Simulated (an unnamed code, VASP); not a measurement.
## Cross-check of AlWO4 (Cmmm) between VASP and the unnamed code

Wanted: the spread between two codes on one cell, functional and k mesh. The cell is taken from a series of runs on this material, whose earlier steps may have relaxed, scaled, displaced or heated it; both programs get it as it stands.

Calculated with the unnamed code; plane waves, with VASP 6.6.1 beside it; PBEsol.

**1. The starting structure**

Symmetry: Cmmm, No. 65, orthorhombic system. Conventional cell: a = 6.343 Å, b = 6.643 Å, c = 2.822 Å, α = 90.00°, β = 90.00°, γ = 90.00°. Nearest to Al lie 6 O at 1.89 Å. Nearest to W lie 6 O at 1.91 to 2.01 Å. Nearest to O lie 2 Al at 1.89 Å and 1 W at 1.91 Å. O has 1 Al at 1.89 Å and 2 W at 2.01 Å nearest. Farther neighbours and most contacts between anions are not listed.

**2. VASP: relaxation of cell and atoms, PBEsol**

The relaxed volume is the usual yardstick between codes: in a stiff, nearly cubic crystal its relative difference is about their pressure difference at one cell divided by the bulk modulus.

Lines of VASP's logs that name or quote its potential files are left out.

INCAR reads:

```
SYSTEM = AlWO4
PREC = Accurate
ENCUT = 600
EDIFF = 1E-07
NELM = 120
ISMEAR = -1
SIGMA = 0.01
LREAL = .FALSE.
ALGO = Normal
GGA = PS
NBANDS = 22
LASPH = .TRUE.
LORBIT = 11
LWAVE = .FALSE.
LCHARG = .FALSE.
ISIF = 3
IBRION = 2
NSW = 80
EDIFFG = -0.005
GGA_COMPAT = .FALSE.
NELMIN = 4
KPAR = 2
```

POSCAR reads:

```
AlWO4
1.0
    3.1717340000     -3.3217250000      0.0000000000
    3.1717340000      3.3217250000      0.0000000000
    0.0000000000      0.0000000000      2.8221630000
Al W O
1 1 4
Direct
    0.5000000000      0.5000000000      0.0000000000
    0.0000000000      0.0000000000      0.5000000000
    0.3017036580      0.3017036580      0.5000000000
    0.6982963420      0.6982963420      0.5000000000
    0.7847073433      0.2152926567      0.0000000000
    0.2152926567      0.7847073433      0.0000000000
```

KPOINTS reads:

```
Automatic mesh
0
Gamma
6 6 9
0 0 0
```

Potentials, in the order of the species: Al, W and O (PBE family, release 64).

Run with:

```bash
$ mpirun -np 2 vasp_std
```

Numbers of over 12 decimals in the logs are rounded to 6 here.

The log of the run:

```text
[banner, memory and clock lines left out]
running    2 mpi-ranks, on    1 nodes
 distrk:  each k-point on    1 cores,    2 groups
 distr:  one band on    1 cores,    1 groups

 POSCAR found type information on POSCAR AlW O
 POSCAR found :  3 types and       6 ions
|                                                                             |
|               ----> ADVICE to this user running VASP <----                  |
|                                                                             |
|     You enforced a specific xc type in the INCAR file but a different       |
|     [... a line on the potential file left out ...]
|     I HOPE YOU KNOW WHAT YOU ARE DOING!                                     |
|                                                                             |

 LDA part: xc-table for (Slater+PW92), standard interpolation
 POSCAR, INCAR and KPOINTS ok, starting setup
 FFT: planning ... GRIDC
 FFT: planning ... GRID_SOFT
 FFT: planning ... GRID
 WAVECAR not read
 entering main loop
       N       E                     dE             d eps       ncg     rms          rms(c)
DAV:   1     0.197337469844E+03    0.19734E+03   -0.18864E+04  2860   0.158E+03
DAV:   2    -0.505527599485E+02   -0.24789E+03   -0.23800E+03  3862   0.363E+02
DAV:   3    -0.628773949894E+02   -0.12325E+02   -0.12254E+02  3616   0.806E+01
DAV:   4    -0.630131309164E+02   -0.13574E+00   -0.13564E+00  3484   0.990E+00
DAV:   5    -0.630153944286E+02   -0.22635E-02   -0.22625E-02  3604   0.117E+00    0.449E+01
DAV:   6    -0.540098036003E+02    0.90056E+01   -0.35188E+01  3472   0.427E+01    0.136E+01
DAV:   7    -0.538223545658E+02    0.18745E+00   -0.34530E+00  3384   0.150E+01    0.134E+01
DAV:   8    -0.537323508546E+02    0.90004E-01   -0.32927E-01  3786   0.639E+00    0.350E+00
DAV:   9    -0.536963659834E+02    0.35985E-01   -0.52581E-02  3610   0.266E+00    0.330E-01
DAV:  10    -0.536957099557E+02    0.65603E-03   -0.14834E-02  3538   0.859E-01    0.290E-01
DAV:  11    -0.536955014866E+02    0.20847E-03   -0.10466E-03  3826   0.329E-01    0.160E-01
DAV:  12    -0.536954193989E+02    0.82088E-04   -0.28959E-04  3432   0.152E-01    0.601E-02
DAV:  13    -0.536954292090E+02   -0.98101E-05   -0.40798E-05  3606   0.611E-02    0.231E-02
DAV:  14    -0.536954290834E+02    0.12554E-06   -0.87873E-06  3418   0.271E-02    0.479E-03
DAV:  15    -0.536954289782E+02    0.10522E-06   -0.52027E-07  3454   0.549E-03    0.211E-03
DAV:  16    -0.536954289162E+02    0.62011E-07   -0.13255E-07  2386   0.335E-03
   1 F= -.53695429E+02 E0= -.53694698E+02  d E =-.536954E+02
[...]
2 F= -.53695289E+02 E0= -.53694575E+02  d E =0.139499E-03
[...]
3 F= -.53696738E+02 E0= -.53696015E+02  d E =-.130896E-02
[...]
4 F= -.53696707E+02 E0= -.53695979E+02  d E =0.305898E-04
[...]
5 F= -.53696929E+02 E0= -.53696203E+02  d E =-.191269E-03
[...]
6 F= -.53696929E+02 E0= -.53696203E+02  d E =-.191251E-03
 curvature:  -0.26 expect dE=-0.555E-05 dE for cont linesearch -0.131E-07
 ZBRENT: accuracy reached
 trial: gam= 0.02995 g(F)=  0.844E-06 g(S)=  0.207E-04 ort =-0.731E-05 (trialstep = 0.806E+00)
 search vector abs. value=  0.221E-04
 bond charge predicted
       N       E                     dE             d eps       ncg     rms          rms(c)
DAV:   1    -0.536969541077E+02   -0.24964E-04   -0.13487E-03  2860   0.291E-01    0.264E-02
DAV:   2    -0.536969445204E+02    0.95873E-05   -0.28101E-05  3534   0.547E-02    0.156E-02
DAV:   3    -0.536969416986E+02    0.28218E-05   -0.35117E-06  3580   0.162E-02    0.738E-03
DAV:   4    -0.536969406516E+02    0.10470E-05   -0.15115E-06  3458   0.108E-02    0.174E-03
DAV:   5    -0.536969406248E+02    0.26825E-07   -0.16477E-07  2096   0.385E-03
   7 F= -.53696941E+02 E0= -.53696214E+02  d E =-.114979E-04
 trial-energy change:   -0.000011  1 .order   -0.000011   -0.000017   -0.000006
 step:   1.1947(harm=  1.1947)  dis= 0.00015  next Energy=   -53.696942 (dE=-0.128E-04)
 reached required accuracy - stopping structural energy minimisation
```

Parts of OUTCAR (step 2):

```text
ion  position               nearest neighbor table
   1  0.500  0.500  0.000-   3 1.89   4 1.89   3 1.89   4 1.89   5 1.89   6 1.89
   2  0.000  0.000  0.500-   3 1.91   4 1.91   5 2.01   6 2.01   5 2.01   6 2.01
   3  0.302  0.302  0.500-   1 1.89   1 1.89   2 1.91
   4  0.698  0.698  0.500-   1 1.89   1 1.89   2 1.91
   5  0.785  0.215  0.000-   1 1.89   2 2.01   2 2.01
   6  0.215  0.785  0.000-   1 1.89   2 2.01   2 2.01

  LATTYP: Found a base centered orthorhombic cell.
 ALAT       =     6.3434680000
 B/A-ratio  =     1.0472899051
 C/A-ratio  =     0.4448927621

 Subroutine GETGRP returns: Found  8 space group operations
 (whereof  8 operations were pure point group operations)

The static configuration has the point symmetry D_2h.

 Found     65 irreducible k-points:

   k-points           NKPTS =     65   k-points in BZ     NKDIM =     65   number of bands    NBANDS=     22

   dimension x,y,z NGX =    40 NGY =   40 NGZ =   24
   dimension x,y,z NGXF=    80 NGYF=   80 NGZF=   48

   ENCUT  =  600.0 eV  44.10 Ry    6.64 a.u.   9.17  9.17  5.64*2*pi/ulx,y,z

   NELECT =      33.0000    total number of electrons

 k-points in reciprocal lattice and weights: Automatic mesh
   0.00000000  0.00000000  0.00000000       0.003
   0.16666667 -0.00000000  0.00000000       0.012
   0.33333333  0.00000000  0.00000000       0.012
   0.50000000 -0.00000000  0.00000000       0.006
   0.16666667  0.16666667  0.00000000       0.006
   0.33333333  0.16666667  0.00000000       0.012
   0.50000000  0.16666667  0.00000000       0.012
  -0.33333333  0.16666667  0.00000000       0.012
  -0.16666667  0.16666667  0.00000000       0.006
[...]
-0.33333333  0.33333333  0.44444444       0.012
   0.50000000  0.50000000  0.44444444       0.006

 average (electrostatic) potential at core
       1 -73.3921       2 -41.2539       3 -69.6627       4 -69.6627       5 -69.9076
       6 -69.9076

 E-fermi :   6.4915

 k-point     1 :       0.0000    0.0000    0.0000
  band No.  band energies     occupation
    ...
     13       3.4745      2.00000
     14       3.6325      2.00000
     15       3.6549      2.00000
     16       4.4363      2.00000
     17       4.7244      2.00000
     18       7.7288      0.00000
     19       8.0645      0.00000
     20      10.5908      0.00000
     21      11.4861      0.00000
     22      12.2683      0.00000

 k-point     2 :       0.1667   -0.0000    0.0000
  band No.  band energies     occupation
    ...
     13       3.0671      2.00000
     14       3.3751      2.00000
     15       3.5663      2.00000
     16       4.2868      2.00000
     17       4.8304      2.00000
     18       7.7011      0.00000
     19       8.1218      0.00000
     20      10.8905      0.00000
     21      11.5100      0.00000
     22      12.4791      0.00000

 k-point     3 :       0.3333    0.0000    0.0000
  band No.  band energies     occupation
    ...
     13       2.3422      2.00000
     14       3.1646      2.00000
     15       3.4326      2.00000
     16       3.8941      2.00000
     17       4.9540      2.00000
     18       7.6347      0.00000
     19       8.1707      0.00000
     20      11.4939      0.00000
     21      11.5666      0.00000
     22      12.8966      0.00000

  Total       -0.0057100      0.0100368     -0.0129374      0.0000000      0.0000000      0.0000000
  in kB       -0.1535691      0.2699368     -0.3479477      0.0000000      0.0000000      0.0000000
  external PRESSURE =      -0.0771933 kB  Pullay stress =       0.0000000 kB

  energy-cutoff  :      600.00
  volume of cell :       59.57
      direct lattice vectors                 reciprocal lattice vectors
     3.175997529 -3.324855133  0.000000000     0.157430853 -0.150382492  0.000000000
     3.175997529  3.324855133  0.000000000     0.157430853  0.150382492  0.000000000
     0.000000000  0.000000000  2.820731657     0.000000000  0.000000000  0.354517948

 POSITION                                       TOTAL-FORCE (eV/Angst)
 -----------------------------------------------------------------------------------
      3.17600      0.00000      0.00000         0.000000      0.000000     -0.000000
      0.00000     -0.00000      1.41037         0.000000      0.000000     -0.000000
      1.91240      0.00000      1.41037         0.000630      0.000000     -0.000000
      4.43959      0.00000      1.41037        -0.000630      0.000000     -0.000000
      3.17600     -1.89781      0.00000         0.000000      0.000408     -0.000000
      3.17600      1.89781      0.00000         0.000000     -0.000408      0.000000
 -----------------------------------------------------------------------------------
    total drift:                                0.000000      0.000000     -0.000000

  FREE ENERGIE OF THE ION-ELECTRON SYSTEM (eV)
  ---------------------------------------------------
  free  energy   TOTEN  =       -53.6969406248 eV

  energy  without entropy=      -53.6954875780  energy(sigma->0) =      -53.69621410

 reached required accuracy - stopping structural energy minimisation

 total charge
# of ion       s       p       d       tot
------------------------------------------
    1        0.309   0.395   0.000   0.704
    2        0.649   0.993   4.137   5.779
    3        1.551   3.567   0.000   5.118
    4        1.551   3.567   0.000   5.118
    5        1.553   3.510   0.000   5.063
    6        1.553   3.510   0.000   5.063
--------------------------------------------------
tot          7.166  15.542   4.137  26.845

[... 3 further parts left out ...]
```

CONTCAR:

```
AlWO4
   1.00000000000000
     3.1759975291135691   -3.3248551334972261    0.0000000000000000
     3.1759975291135691    3.3248551334972261    0.0000000000000000
     0.0000000000000000    0.0000000000000000    2.8207316568503131
  Al              W               O
     1     1     4
Direct
     0.5000000000000000    0.5000000000000000    0.0000000000000000
     0.0000000000000000    0.0000000000000000    0.5000000000000000
     0.3010709908031374    0.3010709908031374    0.5000000000000000
     0.6989290091968625    0.6989290091968625    0.5000000000000000
     0.7853970912662795    0.2146029087337204    0.0000000000000000
     0.2146029087337204    0.7853970912662795    0.0000000000000000
```

This run has no spin polarisation, so a moment on W, if there is one, isn't seen. Its electron count is odd, so without a moment it is a metal by construction.

[end of part 1 of 2]

[Lines on the potential files, build, host, timing and source positions are cut from VASP's logs without a mark.]

[Logs are printed without paths, hosts, clocks, repeated set-up lines and the standing remarks that a program may print on its own settings, such as how far it seeks lower states.]

[Hosts, paths, dates, database ids (printed as entryN), source tags and the programs' standing remarks are cut or masked in the printed files.]

[VASP runs that did not converge can be left out without a line of their own.]
